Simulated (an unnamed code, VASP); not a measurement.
# Cross-check of In4Ga5N9 (In0.45Ga0.55N, wurtzite) between VASP and the unnamed code, part 2 of 2

Aim: how closely do two programs agree when they are given the same cell, functional and k mesh? The cell is invented: As first built, before any earlier steps moved the atoms or strained the cell (in the runner's words): 3x3x2 conventional cells of the GaN type (72 atoms: 36 N, 20 Ga, 16 In); Ga/In share their sites, the best of 600 random draws by like-pair counts in two shells; start lattice by linear mixing of the end members' cells; atoms moved at random by 0.02 A. It may not be a known or stable phase. Of the first pair: The structure shown is the start of the unnamed-code relaxation below; VASP solves that cell, so the two are compared at the walk's first step.

VASP 6.6.1 and the unnamed code.

So far: Starting point; the unnamed code: relaxation, PBE.

## 3. VASP: single point, PBE, start cell, pair 1

Level of this step: PBE; plane waves and PAW (N, Ga_d, In_d); invented cell (VASP).

The same cell, functional, mesh and smearing now go to VASP, with its own data sets.

Lines of VASP's logs that name or quote its potential files are left out.

INCAR reads:

```
SYSTEM = In4Ga5N9
PREC = Accurate
ENCUT = 520
EDIFF = 1E-06
NELM = 120
ISMEAR = -1
SIGMA = 0.01
LREAL = Auto
ALGO = Normal
GGA = PE
NBANDS = 376
LORBIT = 11
LWAVE = .FALSE.
LCHARG = .FALSE.
ISIF = 2
LASPH = .TRUE.
GGA_COMPAT = .FALSE.
EFERMI = MIDGAP
KPAR = 8
```

POSCAR reads:

```
In4Ga5N9
1.0
   10.0165500000      0.0000000000      0.0000000000
   -5.0082700000      8.6745900000      0.0000000000
    0.0000000000      0.0000000000     10.8063000000
N Ga In
36 20 16
Direct
    0.1082102719      0.2218318099      0.1903334166
    0.2195322768      0.1087313637      0.4352646142
    0.1130454455      0.2210594391      0.6858869363
    0.2219050103      0.1111406994      0.9364074660
    0.1133523102      0.5570983758      0.1886214523
    0.2250649989      0.4475946414      0.4364768700
    0.1116898663      0.5555305784      0.6893108650
    0.2234538431      0.4393406490      0.9344178859
    0.1131952676      0.8877768286      0.1843369146
    0.2227065152      0.7770050227      0.4412055930
    0.1086424171      0.8888143417      0.6848227423
    0.2182975372      0.7735581739      0.9337793694
    0.4441221545      0.2211286067      0.1876312892
    0.5554993452      0.1087774754      0.4381888343
    0.4453423762      0.2240682269      0.6838418330
    0.5567181042      0.1108755572      0.9390725780
    0.4412406136      0.5503314854      0.1926376281
    0.5519344393      0.4435022289      0.4385127194
    0.4448009433      0.5557150251      0.6902825204
    0.5536681145      0.4414387308      0.9371200133
    0.4443952571      0.8910277028      0.1869187418
    0.5584618907      0.7777658656      0.4354219298
    0.4481710226      0.8891947631      0.6851003581
    0.5546836426      0.7791146325      0.9389892933
    0.7786619995      0.2212554138      0.1881772670
    0.8886076127      0.1117516793      0.4359864153
    0.7822898944      0.2245178158      0.6881818939
    0.8907249085      0.1107948618      0.9358892498
    0.7775572485      0.5559686394      0.1875109890
    0.8897508759      0.4417960964      0.4360789539
    0.7789608389      0.5573981018      0.6840084025
    0.8836026800      0.4410006698      0.9340662391
    0.7805813270      0.8903936670      0.1884641367
    0.8896059197      0.7781693429      0.4328956257
    0.7796554808      0.8881226663      0.6872935232
    0.8900170608      0.7768551597      0.9333814534
    0.1121772968      0.2211401346      0.9987877442
    0.2242387720      0.1109562527      0.2477998945
    0.1070866615      0.2216012515      0.4979872852
    0.2228138567      0.4427529140      0.2531023570
    0.2221305155      0.4452198894      0.7492111083
    0.1106545569      0.8890449001      0.9995002915
    0.2285096247      0.7822617553      0.2480775103
    0.4447918223      0.2232266885      0.9991671525
    0.5583248140      0.1143685177      0.2493637970
    0.4453946077      0.2220162567      0.4995882032
    0.5563643285      0.1136422586      0.7487021460
    0.4448872920      0.5555882180      0.9996205917
    0.4455936941      0.5573404622      0.5024846617
    0.4492983620      0.8943246885      0.9997223842
    0.5540366220      0.7811550748      0.7494332010
    0.8912292163      0.1142993502      0.7495442473
    0.7752532108      0.5513805263      0.9998426844
    0.8882274071      0.4453582244      0.7505806798
    0.7808057364      0.8918807690      0.9983898282
    0.8904087067      0.7778580890      0.7504418719
    0.2180575079      0.1089965059      0.7505344105
    0.1109760791      0.5587353408      0.0004534392
    0.1103516427      0.5585047824      0.5015685295
    0.1141429862      0.8920882716      0.5024846617
    0.2210034494      0.7766937688      0.7508212802
    0.5545063707      0.4435944523      0.2490676735
    0.5541616113      0.4447818283      0.7519409974
    0.5565505767      0.7760597331      0.2495303665
    0.4461636557      0.8904513066      0.5030121318
    0.7766543585      0.2238491963      0.0005829933
    0.8873499687      0.1104144403      0.2518901011
    0.7750595086      0.2212784696      0.4982834088
    0.8856542293      0.4408508068      0.2540462508
    0.7791851275      0.5502392620      0.4967102524
    0.8862782750      0.7758868142      0.2500300750
    0.7750133562      0.8876039098      0.4986905786
```

KPOINTS reads:

```
Automatic mesh
0
Gamma
2 2 2
0 0 0
```

Potentials, in the order of the species: N, Ga_d and In_d (PBE family, release 64).

The run is started by

```
> mpirun -np 8 vasp_std
```

Numbers of over 12 decimals in the logs are rounded to 6 here.

Output:

```text
[banner, memory and clock lines left out]
running    8 mpi-ranks, on    1 nodes
[...]
|                                                                             |
|           W    W    AA    RRRRR   N    N  II  N    N   GGGG   !!!           |
|           W    W   A  A   R    R  NN   N  II  NN   N  G    G  !!!           |
|           W    W  A    A  R    R  N N  N  II  N N  N  G       !!!           |
|           W WW W  AAAAAA  RRRRR   N  N N  II  N  N N  G  GGG   !            |
|           WW  WW  A    A  R   R   N   NN  II  N   NN  G    G                |
|           W    W  A    A  R    R  N    N  II  N    N   GGGG   !!!           |
|                                                                             |
|     For optimal performance we recommend to set                             |
|       NCORE = 2 up to number-of-cores-per-socket                            |
|     NCORE specifies how many cores store one orbital (NPAR=cpu/NCORE).      |
|     This setting can greatly improve the performance of VASP for DFT.       |
|     The default, NCORE=1 might be grossly inefficient on modern             |
|     multi-core architectures or massively parallel machines. Do your        |
|     Unfortunately you need to use the default for GW and RPA                |
|     calculations (for HF NCORE is supported but not extensively tested      |
|     yet).                                                                   |
|                                                                             |

 LDA part: xc-table for (Slater+PW92), standard interpolation
 POSCAR, INCAR and KPOINTS ok, starting setup
[...]
entering main loop
       N       E                     dE             d eps       ncg     rms          rms(c)
DAV:   1     0.120302684050E+05    0.12030E+05   -0.24222E+05  6016   0.289E+03
DAV:   2     0.298468211918E+04   -0.90456E+04   -0.86568E+04  6016   0.870E+02
DAV:   3     0.106051260752E+03   -0.28786E+04   -0.27188E+04  7040   0.352E+02
DAV:   4    -0.425681145327E+03   -0.53173E+03   -0.51608E+03  7552   0.144E+02
[...]
DAV:  21    -0.401515377722E+03    0.44380E-05   -0.22420E-05  9008   0.371E-02    0.132E-02
DAV:  22    -0.401515378613E+03   -0.89064E-06   -0.13532E-05  5792   0.937E-03    0.110E-02
DAV:  23    -0.401515378733E+03   -0.12013E-06   -0.11165E-06  3960   0.329E-03
   1 F= -.40151538E+03 E0= -.40151538E+03  d E =-.772021E-14
```

From OUTCAR (step 3):

```text
 POSITION                                       TOTAL-FORCE (eV/Angst)
 -----------------------------------------------------------------------------------
     -0.02710      1.92430      2.05680         2.559938      1.304299     -1.285997
      1.65440      0.94320      4.70360         0.121078      3.029431     -0.805141
      0.02520      1.91760      7.41190        -2.750616      1.656427     -1.021699
      1.66610      0.96410     10.11910         0.236557     -0.040417      3.126944
     -1.65470      4.83260      2.03830         1.627503      0.819536      2.026248
      0.01270      3.88270      4.71670         1.605090     -1.284042     -0.156414
     -1.66350      4.81900      7.44890        -0.053016     -2.648288      1.829752
      0.03790      3.81110     10.09760         1.149294     -0.450412     -0.230535
     -3.31240      7.70110      1.99200         1.548339      1.077283     -0.380714
     -1.66070      6.74020      4.76780         0.082416      0.672041     -2.869266
     -3.36320      7.71010      7.40040        -1.571357     -1.454064      2.267470
     -1.68760      6.71030     10.09070         0.229916      3.406976      2.742562
      3.34110      1.91820      2.02760         0.216831     -2.328316     -0.931023
      5.01940      0.94360      4.73520        -2.487254      1.547683     -2.078493
[...]
-----------------------------------------------------------------------------------
    total drift:                               -0.016199      0.038087      0.081581

  FREE ENERGIE OF THE ION-ELECTRON SYSTEM (eV)
  ---------------------------------------------------
  free  energy   TOTEN  =      -401.5153787326 eV

  energy  without entropy=     -401.5153787326  energy(sigma->0) =     -401.51537873

[... 2 further parts left out ...]
[key lines of the parts left out:]
E-fermi :   6.5625
```

The run ends at a pressure of 10.54 GPa, with forces up to 4.4 eV/Å.

## 4. Comparison

Known differences besides the potentials themselves: the cutoff is 420 eV in the unnamed code and 520 eV in VASP (PREC = Accurate, projectors in real space). Total energies have different zeros and are not compared.

Forces on 10 of the 72 atoms, those with the largest forces and the largest differences (eV/Å; atoms numbered as in POSCAR):

| atom | unnamed code x, y, z | VASP x, y, z |
| --- | --- | --- |
| N3 | -2.756, 1.659, -1.021 | -2.751, 1.656, -1.022 |
| N7 | -0.054, -2.648, 1.835 | -0.053, -2.648, 1.830 |
| N12 | 0.230, 3.413, 2.752 | 0.230, 3.407, 2.743 |
| N14 | -2.493, 1.550, -2.081 | -2.487, 1.548, -2.078 |
| N17 | -2.449, -0.485, -2.421 | -2.445, -0.488, -2.418 |
| N20 | 0.055, 0.215, 3.314 | 0.057, 0.212, 3.305 |
| N23 | 1.322, 1.241, 3.325 | 1.324, 1.238, 3.310 |
| In57 | 0.792, 0.135, -0.487 | 0.795, 0.140, -0.466 |
| In60 | -0.620, -0.620, -1.701 | -0.620, -0.597, -1.692 |
| In61 | 0.119, 0.705, -0.924 | 0.107, 0.705, -0.895 |

The forces differ by 5.3 meV/Å r.m.s., which is 0.4 % of the r.m.s. force of 1.211 eV/Å (both taken over all components).

## 5. The unnamed code: relaxation, PBE

This run makes the geometry at which the two programs are then compared. The cell compared in this pair holds 976.03 Å³, against 938.95 Å³ for the pair before.

The structure compared here is the end of the unnamed-code relaxation.

This is the run of step 2 again, met here at its other cell.

## 6. VASP: single point, PBE, relaxed cell, pair 2

The same cell, functional, mesh and smearing now go to VASP, with its own data sets.

Edit INCAR of step 3 so:

```diff
@@ -2,3 +2,3 @@
 PREC = Accurate
-ENCUT = 520
+ENCUT = 600
 EDIFF = 1E-06
```

POSCAR reads:

```
In4Ga5N9
1.0
   10.1413020000      0.0029930000      0.0057500000
   -5.0680530000      8.7677670000      0.0008340000
    0.0062030000      0.0046200000     10.9750590000
N Ga In
36 20 16
Direct
    0.1282000000      0.2311600000      0.1813400000
    0.2304400000      0.1282900000      0.4297500000
    0.1050900000      0.2295600000      0.6808100000
    0.2239000000      0.1116600000      0.9488300000
    0.1290200000      0.5624700000      0.1967500000
    0.2316000000      0.4367900000      0.4308600000
    0.1039900000      0.5404500000      0.6990100000
    0.2301700000      0.4337300000      0.9299600000
    0.1282800000      0.8997100000      0.1847000000
    0.2228700000      0.7784700000      0.4232800000
    0.0948500000      0.8813800000      0.6914900000
    0.2287600000      0.7928900000      0.9494800000
    0.4372500000      0.2082100000      0.1822500000
    0.5477200000      0.1201300000      0.4263700000
    0.4514700000      0.2112300000      0.6767600000
    0.5368300000      0.1039800000      0.9328200000
    0.4287800000      0.5472100000      0.1746700000
    0.5401600000      0.4378800000      0.4474500000
    0.4351100000      0.5632400000      0.6855600000
    0.5525900000      0.4409500000      0.9495000000
    0.4389600000      0.8982400000      0.1813700000
    0.5483700000      0.7603500000      0.4390100000
    0.4612400000      0.8964000000      0.6962700000
    0.5523200000      0.7763300000      0.9396700000
    0.7589200000      0.2108900000      0.1888200000
    0.9052800000      0.1185700000      0.4434400000
    0.7773600000      0.2207200000      0.7081500000
    0.9029700000      0.1069700000      0.9348500000
    0.7748500000      0.5532600000      0.1719900000
    0.8877700000      0.4441300000      0.4401000000
    0.7920800000      0.5635200000      0.7035700000
    0.8835400000      0.4524500000      0.9345200000
    0.7762600000      0.8908500000      0.1678800000
    0.8858300000      0.7776600000      0.4319200000
    0.7773200000      0.8871800000      0.7092600000
    0.8927700000      0.7791900000      0.9423900000
    0.1186800000      0.2219200000      0.9994800000
    0.2279200000      0.1152500000      0.2449400000
    0.1186700000      0.2275000000      0.4970400000
    0.2269500000      0.4432800000      0.2480000000
    0.2197000000      0.4409100000      0.7489200000
    0.1157200000      0.8947500000      0.0035500000
    0.2279700000      0.7836000000      0.2433000000
    0.4404200000      0.2182200000      0.0023800000
    0.5470700000      0.1089000000      0.2453800000
    0.4412400000      0.2221300000      0.4950100000
    0.5558800000      0.1094700000      0.7528200000
    0.4425000000      0.5517700000      0.9960000000
    0.4386600000      0.5502400000      0.5016400000
    0.4431700000      0.8929800000      0.9997800000
    0.5551300000      0.7782400000      0.7566100000
    0.8928300000      0.1126500000      0.7538000000
    0.7753900000      0.5569200000      0.9943000000
    0.8894800000      0.4441200000      0.7556800000
    0.7794500000      0.8877500000      0.9901400000
    0.8893400000      0.7778700000      0.7606200000
    0.2213600000      0.1135600000      0.7511600000
    0.1168600000      0.5549900000      0.9992500000
    0.1166100000      0.5524700000      0.4989100000
    0.1132100000      0.8955100000      0.4944700000
    0.2233700000      0.7779700000      0.7541000000
    0.5487500000      0.4396000000      0.2469400000
    0.5523900000      0.4426500000      0.7508900000
    0.5503400000      0.7762200000      0.2413400000
    0.4464200000      0.8911800000      0.4985800000
    0.7720900000      0.2161600000      0.9923100000
    0.8944200000      0.1135500000      0.2463500000
    0.7737300000      0.2191600000      0.5073300000
    0.8898600000      0.4441000000      0.2460400000
    0.7738400000      0.5556000000      0.5070200000
    0.8925700000      0.7808900000      0.2379400000
    0.7765200000      0.8876900000      0.5106100000
```

KPOINTS is that of step 3.

The run is started by

```
> mpirun -np 8 vasp_std
```

Output:

```text
[banner, memory and clock lines left out]
running    8 mpi-ranks, on    1 nodes
[...]
[... a notice as in an earlier step ...]

 LDA part: xc-table for (Slater+PW92), standard interpolation
 POSCAR, INCAR and KPOINTS ok, starting setup
[...]
entering main loop
       N       E                     dE             d eps       ncg     rms          rms(c)
DAV:   1     0.127140713091E+05    0.12714E+05   -0.26349E+05  6016   0.311E+03
DAV:   2     0.320466386610E+04   -0.95094E+04   -0.90941E+04  6016   0.942E+02
DAV:   3     0.158966966416E+03   -0.30457E+04   -0.28843E+04  7000   0.373E+02
DAV:   4    -0.423724283428E+03   -0.58269E+03   -0.56308E+03  7496   0.153E+02
[...]
DAV:  20    -0.411212607652E+03   -0.26479E-06   -0.13236E-05  7552   0.517E-02    0.711E-03
DAV:  21    -0.411212608713E+03   -0.10606E-05   -0.17906E-05  7416   0.410E-02    0.602E-03
DAV:  22    -0.411212609091E+03   -0.37831E-06   -0.50700E-06  5128   0.829E-03
   1 F= -.41121261E+03 E0= -.41121261E+03  d E =-.845342E-11
```

From OUTCAR (step 6):

```text
 POSITION                                       TOTAL-FORCE (eV/Angst)
 -----------------------------------------------------------------------------------
      0.12971      2.02798      1.99115        -0.000436      0.004440      0.000626
      1.68945      1.12749      4.71796         0.001280      0.007244      0.005137
     -0.09345      2.01619      7.47273        -0.001528      0.005811     -0.003123
      1.71062      0.98406     10.41485        -0.003283      0.003781      0.002962
     -1.54098      4.93290      2.16055         0.006270     -0.002645      0.008956
      0.13772      3.83236      4.73041         0.009208     -0.004773      0.003752
     -1.68010      4.74208      7.67272         0.006849     -0.008038      0.002326
      0.14183      3.80783     10.20805         0.002224     -0.002717     -0.006432
     -3.25771      7.88968      2.02858         0.003572      0.001670      0.000683
     -1.68251      6.82807      4.64745         0.001129     -0.001344     -0.003876
     -3.50069      7.73121      7.59042        -0.007487     -0.004549     -0.000374
     -1.69259      6.95695     10.42258         0.001566      0.006849      0.006183
      3.38020      1.82769      2.00289         0.002586     -0.011428      0.002267
      4.94841      1.05688      4.68269        -0.004645      0.003639      0.001722
[...]
-----------------------------------------------------------------------------------
    total drift:                               -0.008757      0.009287      0.008248

  FREE ENERGIE OF THE ION-ELECTRON SYSTEM (eV)
  ---------------------------------------------------
  free  energy   TOTEN  =      -411.2126090912 eV

  energy  without entropy=     -411.2126090912  energy(sigma->0) =     -411.21260909

[... 1 part as in an earlier step ...]
```

The run ends at a pressure of 0.08 GPa, with forces up to 0.016 eV/Å.

## 7. Comparison

What differs besides the data sets and the points named for the pairs above, as far as they apply: the cutoff is 420 eV in the unnamed code and 600 eV in VASP (PREC = Accurate, projectors in real space). Total energies have different zeros and are not compared.

Both answers:

| quantity | unnamed code | VASP | difference |
| --- | --- | --- | --- |
| pressure (GPa) | 0.01 | 0.08 | -0.07 |
| gap on the k mesh (eV) | 0.475 | 0.468 | +0.007 |

The largest component of a force difference here is 16 meV/Å. A gap on the mesh is an upper bound, since the band edges may lie between its points.

## 8. What came out

* r.m.s. force difference (single point, PBE, start cell, pair 1): 0.44 % of the r.m.s. force
* difference in gap on the k mesh (single point, PBE, relaxed cell, pair 2): 0.0069 eV

The r.m.s. force difference is 0.44 % of the r.m.s. force (single point, PBE, start cell, pair 1), within the 3 % picked in this series as the mark of a large difference. Such differences can come from data sets, numerical settings and the points named under the comparisons, not from the functional's error against experiment.

[Lines on the potential files, build, host, timing and source positions are cut from VASP's logs without a mark.]

[Logs are printed without paths, hosts, clocks, repeated set-up lines and the standing remarks that a program may print on its own settings, such as how far it seeks lower states.]

[Hosts, paths, dates, database ids (printed as entryN), source tags and the programs' standing remarks are cut or masked in the printed files.]

[VASP runs that did not converge can be left out without a line of their own.]
